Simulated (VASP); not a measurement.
# MnSe (P6_3/mmc) in VASP: single point with LDA

Aim: the single point of MnSe with LDA.

Program: VASP 6.6.1. These are calculated values, not measurements. Logs are shortened: lines on timing, memory, paths and dates and some standing lists are left out, and cuts for length are marked.

### Step 1. The cell of the first run

Symmetry: P6_3/mmc, No. 194, hexagonal system. Conventional cell: a = 3.859 Å, b = 3.859 Å, c = 5.972 Å, α = 90.00°, β = 90.00°, γ = 120.00°. Mn (site symmetry -3m) has 6 Se at 2.68 Å and 2 Mn at 2.99 Å within 3.5 Å. Within 3.5 Å of Se (site symmetry -6m2) lie 6 Mn at 2.68 Å.

### Step 2. Single point, LDA

The input, INCAR:

```
SYSTEM = MnSe
PREC = Accurate ; ENCUT = 520
EDIFF = 1E-6 ; ISMEAR = -1
SIGMA = 0.1 ; LREAL = .False.
LASPH = .True. ; NELM = 100
ALGO = Normal ; ISIF = 2
LWAVE = .False. ; LCHARG = .True.
LELF = .True. ; LVHAR = .True.
NBANDS = 27
```

The input, KPOINTS:

```
Automatic mesh
0
Gamma
  6 6 2
  0 0 0
```

The input, POSCAR:

```
MnSe
1.0
    3.8593697997      0.0000000000      0.0000000000
   -1.9296848998      3.3423122891      0.0000000000
    0.0000000000      0.0000000000      5.9724110000
Mn Se
2 2
Direct
    0.0000000000      0.0000000000      0.0000000000
    0.0000000000      0.0000000000      0.5000000000
    0.6666666700      0.3333333300      0.2500000000
    0.3333333300      0.6666666700      0.7500000000
```

Potentials or basis: VASP PAW LDA potentials, release 64 (Mn_pv, Se).

Started as:

```sh
$ cat potpaw_LDA.64/Mn_pv/POTCAR potpaw_LDA.64/Se/POTCAR > POTCAR
$ mpirun -np 1 vasp_std > vasp.out
```

OUTCAR:

```text
SYSTEM = MnSe
   PREC = Accurate
   ENCUT = 520
   EDIFF = 1E-6
   ISMEAR = -1
   LREAL = .False.
   LASPH = .True.
   NELM = 100
   ISIF = 2

 ion  position               nearest neighbor table
   1  0.000  0.000  0.000-   3 2.68   4 2.68   4 2.68   3 2.68   3 2.68   4 2.68   2 2.99   2 2.99

   2  0.000  0.000  0.500-   3 2.68   4 2.68   4 2.68   3 2.68   3 2.68   4 2.68   1 2.99   1 2.99

   3  0.667  0.333  0.250-   1 2.68   2 2.68   1 2.68   2 2.68   1 2.68   2 2.68
   4  0.333  0.667  0.750-   1 2.68   2 2.68   1 2.68   2 2.68   1 2.68   2 2.68

  LATTYP: Found a hexagonal cell.
 ALAT       =     3.8593697997
 C/A-ratio  =     1.5475093888

  Lattice vectors:

 A1 = (   3.8593697997,   0.0000000000,   0.0000000000)
 A2 = (  -1.9296848998,   3.3423122891,   0.0000000000)
 A3 = (   0.0000000000,   0.0000000000,   5.9724110000)

Analysis of symmetry for initial positions (statically):
=====================================================================
 Subroutine PRICEL returns:
 Original cell was already a primitive cell.

 Routine SETGRP: Setting up the symmetry group for a
 hexagonal supercell.

 Subroutine GETGRP returns: Found 24 space group operations
 (whereof 12 operations were pure point group operations)
 out of a pool of 24 trial point group operations.

The static configuration has the point symmetry D_3d.
 The point group associated with its full space group is D_6h.

Analysis of symmetry for dynamics (positions and initial velocities):
=====================================================================
 Subroutine PRICEL returns:
 Original cell was already a primitive cell.

 Routine SETGRP: Setting up the symmetry group for a
 hexagonal supercell.

 Subroutine GETGRP returns: Found 24 space group operations
 (whereof 12 operations were pure point group operations)
 out of a pool of 24 trial point group operations.

The dynamic configuration has the point symmetry D_3d.
 The point group associated with its full space group is D_6h.

 Subroutine INISYM returns: Found 24 space group operations
 (whereof 12 operations are pure point group operations),
 and found     1 'primitive' translations

----------------------------------------------------------------------------------------

                                     Primitive cell

  volume of cell :      77.0394

  direct lattice vectors                    reciprocal lattice vectors
     3.859369800  0.000000000  0.000000000     0.259109661  0.149597032  0.000000000
    -1.929684900  3.342312289  0.000000000     0.000000000  0.299194065  0.000000000
     0.000000000  0.000000000  5.972411000     0.000000000  0.000000000  0.167436568

  length of vectors
     3.859369800  3.859369800  5.972411000     0.299194065  0.299194065  0.167436568

  position of ions in fractional coordinates (direct lattice)
     0.000000000  0.000000000  0.000000000
     0.000000000  0.000000000  0.500000000
     0.666666670  0.333333330  0.250000000
     0.333333330  0.666666670  0.750000000

  ion indices of the primitive-cell ions
   primitive index   ion index
                 1           1
                 2           2
                 3           3
                 4           4

----------------------------------------------------------------------------------------

 KPOINTS: Automatic mesh

Automatic generation of k-mesh.
 Grid dimensions read from file:
 generate k-points for:    6    6    2

 Generating k-lattice:

  Cartesian coordinates                     Fractional coordinates (reciprocal lattice)
     0.043184943  0.024932839  0.000000000     0.166666667 -0.000000000  0.000000000
     0.000000000  0.049865677  0.000000000     0.000000000  0.166666667  0.000000000
     0.000000000  0.000000000  0.083718284     0.000000000  0.000000000  0.500000000

  Length of vectors
     0.049865677  0.049865677  0.083718284

  Shift w.r.t. Gamma in fractional coordinates (k-lattice)
     0.000000000  0.000000000  0.000000000

 Subroutine IBZKPT returns following result:
 ===========================================

 Found     14 irreducible k-points:

 Following reciprocal coordinates:
            Coordinates               Weight
  0.000000  0.000000  0.000000      1.000000
  0.166667 -0.000000  0.000000      6.000000
  0.333333 -0.000000  0.000000      6.000000
  0.500000 -0.000000  0.000000      3.000000
  0.166667  0.166667  0.000000      6.000000
  0.333333  0.166667  0.000000     12.000000
  0.333333  0.333333  0.000000      2.000000
  0.000000  0.000000  0.500000      1.000000
  0.166667 -0.000000  0.500000      6.000000
  0.333333 -0.000000  0.500000      6.000000
  0.500000 -0.000000  0.500000      3.000000
  0.166667  0.166667  0.500000      6.000000
  0.333333  0.166667  0.500000     12.000000
  0.333333  0.333333  0.500000      2.000000
   k-points           NKPTS =     14   k-points in BZ     NKDIM =     14   number of bands    NBANDS=     27
   number of dos      NEDOS =    301   number of ions     NIONS =      4
   total plane-waves  NPLWV =  43200
   dimension x,y,z NGX =    30 NGY =   30 NGZ =   48
   dimension x,y,z NGXF=    60 NGYF=   60 NGZF=   96
   ions per type =               2   2
   NGX,Y,Z   is equivalent  to a cutoff of  12.92, 12.92, 13.36 a.u.
   NGXF,Y,Z  is equivalent  to a cutoff of  25.85, 25.85, 26.72 a.u.
 SYSTEM =  MnSe
   PREC   = accura    normal or accurate (medium, high low for compatibility)
   ISTART =      0    job   : 0-new  1-cont  2-samecut
   ICHARG =      2    charge: 1-file 2-atom 10-const
   ISPIN  =      1    spin polarized calculation?
   LNONCOLLINEAR =      F non collinear calculations
   LSORBIT =      F    spin-orbit coupling
   LASPH  =      T    aspherical Exc in radial PAW
   ENCUT  =  520.0 eV  38.22 Ry    6.18 a.u.   7.18  7.18 11.10*2*pi/ulx,y,z
   NELM   =    100;   NELMIN=  2; NELMDL= -5     # of ELM steps
   EDIFF  = 0.1E-05   stopping-criterion for ELM
   LREAL  =      F    real-space projection
   EDIFFG = 0.1E-04   stopping-criterion for IOM
   NSW    =      0    number of steps for IOM
   IBRION =     -1    ionic relax: 0-MD 1-quasi-New 2-CG
   NFREE  =      0    steps in history (QN), initial steepest desc. (CG)
   ISIF   =      2    stress and relaxation
   ISYM   =      2    0-nonsym 1-usesym 2-fastsym
   POTIM  = 0.5000    time-step for ionic-motion
   TEBEG  =    0.0;   TEEND  =   0.0 temperature during run
   PSTRESS=    0.0 pullay stress
   NELECT =      38.0000    total number of electrons
   NUPDOWN=      -1.0000    fix difference up-down
   EMIN   =  10.00;   EMAX   =-10.00  energy-range for DOS
   EFERMI =   0.00;   METHOD = LEGACY
   ISMEAR =    -1;   SIGMA  =   0.10  broadening in eV -4-tet -1-fermi 0-gaus
   EFERMI_NEDOS =   21; number of points for ismear=-14 and -15
   IALGO  =     38    algorithm
   IMIX   =      4    mixing-type and parameters
     AMIX     =   0.40;   BMIX     =  1.00
     AMIX_MAG =   1.60;   BMIX_MAG =  1.00
  volume/ion in A,a.u.               =      19.26       129.97
  Fermi-wavevector in a.u.,A,eV,Ry     =   1.293496  2.444352 22.764331  1.673131
  Thomas-Fermi vector in A             =   2.425138
   LORBIT       =      0    0 simple, 1 ext, 2 COOP (PROOUT), +10 PAW based schemes
   GGA     = CA    functional components
   LHFCALC =     F    Hartree Fock is set to
   AEXX    =    0.0000 exact exchange contribution
   IVDW    =     0    specifies the selected vdW correction
   LEPSILON=     F    determine dielectric tensor
   LRPA    =     F    only Hartree local field effects (RPA)
 non-spin polarized calculation
  energy-cutoff  :      520.00
  volume of cell :       77.04
 maximum number of plane-waves:      2103
 NGX is ok and might be reduce to    30
   NGX = 15   NGY = 15   NGZ = 23

 number of electron      38.0000031 magnetization

 Free energy of the ion-electron system (eV)
  ---------------------------------------------------
  ext. energy  EPLUGINS =         0.00000000
  ---------------------------------------------------
  free energy    TOTEN  =       -26.52905105 eV

  energy without entropy =      -26.13503617  energy(sigma->0) =      -26.33204361

 E-fermi :   5.2994     XC(G=0): -10.8944

 val. band max:        5.2514385092   @ k =   0.5000  -0.0000   0.5000
 cond. band min:       5.3081387807   @ k =   0.3333   0.3333   0.5000
 fundamental gap:      0.0567002715
 Fermi energy:         5.2994131957

 k-point     1 :       0.0000    0.0000    0.0000
  band No.  band energies     occupation
      1     -42.0987      2.00000
      2     -42.0362      2.00000
      3     -41.9571      2.00000
      4     -41.9571      2.00000
      5     -41.9512      2.00000
      6     -41.9512      2.00000
[... 19 lines left out ...]
     26       8.3880      0.00000
     27      11.7907      0.00000

 k-point     2 :       0.1667   -0.0000    0.0000
  band No.  band energies     occupation
      1     -42.0985      2.00000
      2     -42.0361      2.00000
      3     -41.9583      2.00000
      4     -41.9574      2.00000
      5     -41.9522      2.00000
      6     -41.9514      2.00000
[... 19 lines left out ...]
     26       9.7078      0.00000
     27      11.6154      0.00000

 k-point     3 :       0.3333   -0.0000    0.0000
  band No.  band energies     occupation
      1     -42.0981      2.00000
      2     -42.0359      2.00000
      3     -41.9605      2.00000
      4     -41.9580      2.00000
      5     -41.9542      2.00000
      6     -41.9519      2.00000
[... 19 lines left out ...]
     26      10.2486      0.00000
     27      10.3591      0.00000

 k-point     4 :       0.5000   -0.0000    0.0000
  band No.  band energies     occupation
      1     -42.0978      2.00000
      2     -42.0358      2.00000
      3     -41.9617      2.00000
      4     -41.9583      2.00000
      5     -41.9552      2.00000
      6     -41.9522      2.00000
[... 19 lines left out ...]
     26      10.0038      0.00000
     27      10.2260      0.00000
[... 216 lines left out ...]
      4     -41.9566      2.00000
      5     -41.9550      2.00000
      6     -41.9550      2.00000
[... 19 lines left out ...]
     26      10.2966      0.00000
     27      11.8503      0.00000

 k-point    13 :       0.3333    0.1667    0.5000
  band No.  band energies     occupation
      1     -42.0669      2.00000
      2     -42.0669      2.00000
      3     -41.9579      2.00000
      4     -41.9579      2.00000
      5     -41.9558      2.00000
      6     -41.9558      2.00000
[... 19 lines left out ...]
     26       9.4877      0.00000
     27      11.9397      0.00000

 k-point    14 :       0.3333    0.3333    0.5000
  band No.  band energies     occupation
      1     -42.0668      2.00000
      2     -42.0668      2.00000
      3     -41.9572      2.00000
      4     -41.9572      2.00000
      5     -41.9571      2.00000
      6     -41.9571      2.00000
[... 19 lines left out ...]
     26      10.2544      0.00000
     27      10.8588      0.00000

------------------------ aborting loop because EDIFF is reached ----------------------------------------

  FORCE on cell =-STRESS in cart. coord.  units (eV):
  Direction    XX          YY          ZZ          XY          YZ          ZX
  --------------------------------------------------------------------------------------
  -------------------------------------------------------------------------------------
  Total      -11.8939511    -11.8939511    -14.1250677     -0.0000000      0.0000000      0.0000000
  in kB     -247.3566693   -247.3566693   -293.7568574     -0.0000000      0.0000000      0.0000000
  external PRESSURE =    -262.8233987 kB  Pullay stress =       0.0000000 kB

 VOLUME and BASIS-vectors are now :
 -----------------------------------------------------------------------------
  energy-cutoff  :      520.00
  volume of cell :       77.04
      direct lattice vectors                 reciprocal lattice vectors
     3.859369800  0.000000000  0.000000000     0.259109661  0.149597032  0.000000000
    -1.929684900  3.342312289  0.000000000     0.000000000  0.299194065  0.000000000
     0.000000000  0.000000000  5.972411000     0.000000000  0.000000000  0.167436568

 POSITION                                       TOTAL-FORCE (eV/Angst)
 -----------------------------------------------------------------------------------
      0.00000      0.00000      0.00000        -0.000000     -0.000000     -0.000000
      0.00000      0.00000      2.98621        -0.000000     -0.000000     -0.000000
      1.92968      1.11410      1.49310        -0.000000      0.000000      0.000000
     -0.00000      2.22821      4.47931         0.000000     -0.000000     -0.000000
 -----------------------------------------------------------------------------------
    total drift:                                0.000000      0.000000      0.000000

  FREE ENERGIE OF THE ION-ELECTRON SYSTEM (eV)
  ---------------------------------------------------
  free  energy   TOTEN  =       -26.5290510486 eV

  energy  without entropy=      -26.1350361732  energy(sigma->0) =      -26.33204361
```

Run time: 30 s. Hardware: 1 thread of Intel Xeon Platinum 8559C (Emerald Rapids), shared host; peak memory 0.17 GiB.

Results:

| Property | Result |
| --- | --- |
| Free energy | -26.5291 eV |
| Pressure | -26.3 GPa |
| Band gap on the k mesh | zero (bands 19 and 20 overlap by 0.57 eV) |

Stress tensor (GPa, compression positive):
```
-24.74   0.00   0.00
  0.00 -24.74   0.00
  0.00   0.00 -29.38
```

Levels at points of the mesh, in eV from the Fermi level:
```
           k point  band 15  band 16  band 17  band 18  band 19  band 20  band 21  band 22  band 23  band 24
(0.00, 0.00, 0.00)    -0.88    -0.88    -0.80    -0.71    -0.71     0.04     0.04     0.93     2.17     2.17
(0.50, 0.00, 0.00)    -1.64    -0.30    -0.27    -0.25    -0.18     0.12     0.20     0.27     1.61     2.13
(0.00, 0.00, 0.50)    -0.50    -0.50    -0.50    -0.50    -0.46    -0.46     1.24     1.24     1.24     1.24
(0.50, 0.00, 0.50)    -0.82    -0.82    -0.08    -0.08    -0.05    -0.05     0.70     0.70     1.09     1.09
```

Caveat: the k points lie up to 0.53 Å⁻¹ apart, too coarse for converged energies and pressures of a metal; the run has no spin polarisation; semilocal functionals often make such compounds metallic where correlation or magnetic order opens a gap, which also shifts bond lengths. With open d or f shells a metallic result of LDA can be an artefact of self-interaction; +U or a hybrid may open a gap.
